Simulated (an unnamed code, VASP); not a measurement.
# CaF2 (Fluorite) in two plane-wave programs, part 2 of 2

Wanted: the spread between two codes on one cell, functional and k mesh.

VASP 6.6.1 and the unnamed code.

So far. Step 4 (Side by side): The walks stopped with -0.03 GPa left in the unnamed code and -0.06 GPa in VASP; each walk ends within a tolerance, so the volume difference is uncertain by about these residues over the bulk modulus, most in soft cells.

### 5. The unnamed code: relaxation of cell and atoms, r2SCAN with rVV10

Level of this step: the unnamed code beside VASP: Kohn-Sham DFT, plane waves, r2SCAN with rVV10 (unnamed code).

The relaxed volume is the usual yardstick between codes: its relative difference is about their pressure difference at one cell divided by the bulk modulus. The cell compared in this pair holds 40.05 Å³, against 41.96 Å³ for the pair before.

The cell comes out of the VASP series on this material, whose earlier steps may have relaxed, scaled or displaced it; both programs get it as it stands.

Input file input.yaml:

```yaml
crystal:
  lattice:
    - [0.0, 2.715590933, 2.715590933]
    - [2.715590933, 0.0, 2.715590933]
    - [2.715590933, 2.715590933, 0.0]
  atoms:
    - { symbol: Ca, position: [0.0, 0.0, 0.0] }
    - { symbol: F, position: [0.75, 0.75, 0.75] }
    - { symbol: F, position: [0.25, 0.25, 0.25] }
hamiltonian:
  xc: r2scan
  pseudopotentials: { kind: paw }
  dispersion: rvv10
kpoints:
  mp_grid: { grid: [8, 8, 8] }
scf:
  occupations: { method: gaussian, width: 0.03 }
relax:
  f_tol: 0.01
  max_steps: 60
  cell: { stress_tol: 0.05 }
output:
  forces: true
  stress: true
  write_density: true
  write_potential: true
  elf: true
  volumetric_format: npy
```

Run with:

```console
> dft run input.yaml --threads 4 --pin off --max-ram 9216MiB --backend cpu --events-out ev --progress --plain --runs-dir out
```

Numbers of over 12 decimals in the logs are rounded to 6 here.

The program printed:

```text
[...]
Crystal: 3 atoms, lattice volume = 40.052 Å³
Basis set: ecut = 500 eV, 965 PW (Γ), exchange–correlation on 128×128×128 points (64 copies of the dense FFT grid, shifted against one another)
Bands: 16, of which v1, the nominal top of the filled ones, is band 12 counted from 1 (11 counted from 0)
Symmetry: 48 space group operations
[...]
k-points: 29 of 512
[...]
k-point 28: bands = [... 8 lower, 1.9044, 1.9044, 2.6971, 2.8774, 12.0638, 13.6460, 13.9874, 13.9874]
--- Relaxed structure (3 steps of the walk, 3 accepted, 1 SCFs on fresh bases) ---
[...]
cell:  # Å, volume = 39.7461 Å³
    - [0.0, 2.708662, 2.708662]
    - [2.708662, 0, 2.708662]
    - [2.708662, 2.708662, 0]
  atoms:
    - { symbol: Ca, position: [0, 0, 0] }
    - { symbol: F, position: [0.750000, 0.750000, 0.750000] }
    - { symbol: F, position: [0.25, 0.25, 0.25] }
[key lines of the parts left out:]
SCF converged after 5 iterations
Free energy (F): -3446.729637 eV
Fermi energy:    6.960782 eV
P = ⅓ Tr σ = 0.0094 GPa (0.094 kbar)
```

It took 8.2 s on 4 threads of Arm Neoverse N1, shared host; peak memory 0.46 GiB.

### 6. VASP: relaxation of cell and atoms, r2SCAN with rVV10

The same cell, functional, mesh and smearing now go to VASP, with its own data sets and cutoff.

Input file INCAR:

```
SYSTEM = CaF2
PREC = Accurate
ENCUT = 520
EDIFF = 1E-06
NELM = 100
ISMEAR = 0
SIGMA = 0.03
LREAL = .FALSE.
ALGO = Normal
METAGGA = R2SCAN
LUSE_VDW = .TRUE.
IVDW_NL = 2
BPARAM = 11.95
CPARAM = 0.0093
LASPH = .TRUE.
NBANDS = 18
LORBIT = 11
LWAVE = .FALSE.
LCHARG = .FALSE.
KPAR = 8
IBRION = 2
NSW = 50
ISIF = 3
EDIFFG = -0.006
```

Input file POSCAR:

```
CaF2
1.0
    0.0000000000      2.7155909330      2.7155909330
    2.7155909330      0.0000000000      2.7155909330
    2.7155909330      2.7155909330      0.0000000000
Ca F
1 2
Direct
    0.0000000000      0.0000000000      0.0000000000
    0.7500000000      0.7500000000      0.7500000000
    0.2500000000      0.2500000000      0.2500000000
```

Input file KPOINTS:

```
Automatic mesh
0
Gamma
8 8 8
0 0 0
```

PAW data sets: Ca_sv and F (PBE family, release 64).

Run with:

```console
> mpirun -np 8 vasp_std
```

The program printed:

```text
[banner, memory and clock lines left out]
running    8 mpi-ranks, on    1 nodes
[...]
[... a notice as in an earlier step ...]

|                                                                             |
|               ----> ADVICE to this user running VASP <----                  |
|                                                                             |
|     You have switched on vdW-DFT.                                           |
|     This routine was written and supplied by Jiri Klimes. We recommend      |
|     that you carefully read and cite the following publications:            |
|       J. Klimes, D.R. Bowler, A. Michelides                                 |
|          J. Phys.: Cond Matt. 22 022201 (2010)                              |
|       J. Klimes, D.R. Bowler, A. Michelides                                 |
|          Phys. Rev. B. 83, 195131 (2011)                                    |
|     and references therein.                                                 |
[...]
DAV:   5    -0.251923927439E+02   -0.97038E-07   -0.16809E-07   578   0.424E-03
Total rVV10 correction in eV:      0.7534090    24.0018664
Total rVV10 correction in eV:      0.7534090    24.0018664
Total rVV10 correction in eV:      0.7534090    24.0018664
Total rVV10 correction in eV:      0.7534090    24.0018664
Total rVV10 correction in eV:      0.7534090    24.0018664
Total rVV10 correction in eV:      0.7534090    24.0018664
Total rVV10 correction in eV:      0.7534090    24.0018664
Total rVV10 correction in eV:      0.7534090    24.0018664
Total rVV10 correction in eV:      0.7534150    24.0018664
Total rVV10 correction in eV:      0.7534150    24.0018664
Total rVV10 correction in eV:      0.7534150    24.0018664
Total rVV10 correction in eV:      0.7534150    24.0018664
Total rVV10 correction in eV:      0.7534150    24.0018664
Total rVV10 correction in eV:      0.7534150    24.0018664
Total rVV10 correction in eV:      0.7534150    24.0018664
Total rVV10 correction in eV:      0.7534150    24.0018664
   2 F= -.25192393E+02 E0= -.25192393E+02  d E =-.608966E-06
 trial-energy change:   -0.000001  1 .order   -0.000006   -0.000017    0.000005
 step:   0.4208(harm=  0.7578)  dis= 0.00000  next Energy=   -25.192395 (dE=-0.317E-05)
 reached required accuracy - stopping structural energy minimisation
```

From OUTCAR (step 6):

```text
  Total        0.0059776      0.0059776      0.0059776     -0.0000000      0.0000000     -0.0000000
  in kB        0.2393339      0.2393339      0.2393339     -0.0000000      0.0000000     -0.0000000
  external PRESSURE =       0.2393339 kB  Pullay stress =       0.0000000 kB

 POSITION                                       TOTAL-FORCE (eV/Angst)
 -----------------------------------------------------------------------------------
      2.71477      5.42955      2.71477         0.000000     -0.000000     -0.000000
      4.07216      4.07216      4.07216        -0.000000     -0.000000     -0.000000
      1.35739      1.35739      1.35739         0.000000      0.000000      0.000000
 -----------------------------------------------------------------------------------
    total drift:                                0.000000     -0.000000      0.000000

  FREE ENERGIE OF THE ION-ELECTRON SYSTEM (eV)
  ---------------------------------------------------
  free  energy   TOTEN  =       -25.1923927439 eV

  energy  without entropy=      -25.1923927439  energy(sigma->0) =      -25.19239274

[... 2 parts as in an earlier step ...]

[... 2 further parts left out ...]
[key lines of the parts left out:]
E-fermi :  -1.2338
```

### 7. Side by side

What differs besides the data sets and the points named for the pairs above, as far as they apply: VASP keeps PBE cores, the unnamed code makes them for the functional; the cutoff is 500 eV in the unnamed code and 520 eV in VASP. Total energies have different zeros and are not compared.

Both answers:

| quantity | unnamed code | VASP | difference |
| --- | --- | --- | --- |
| volume (Å³) | 39.75 | 40.02 | -0.67 % |
| edge a after relaxation, in the typed setting (Å) | 3.831 | 3.839 | -0.23 % |

The walks stopped with 0.01 GPa left in the unnamed code and 0.02 GPa in VASP; each walk ends within a tolerance, so the volume difference is uncertain by about these residues over the bulk modulus, most in soft cells.

### 8. Summary of results

```yaml
difference_in_volume_relaxation_of_cell_and_atoms_pbe: -0.32 %
difference_in_volume_relaxation_of_cell_and_atoms_r2scan_with_rvv10: -0.67 %
```

The difference in volume is -0.67 % (relaxation of cell and atoms, r2SCAN with rVV10), within the 1.2 % picked in this series as the mark of a large difference, as far as the stopping tolerances let one tell. Differences of this kind measure data sets and numerical settings, not the functional's error against experiment.

[Lines on the potential files, build, host, timing and source positions are cut from VASP's logs without a mark.]

[Logs are printed without paths, hosts, clocks, repeated set-up lines and the standing remarks that a program may print on its own settings, such as how far it seeks lower states.]

[Hosts, paths, dates, database ids (printed as entryN), source tags and the programs' standing remarks are cut or masked in the printed files.]
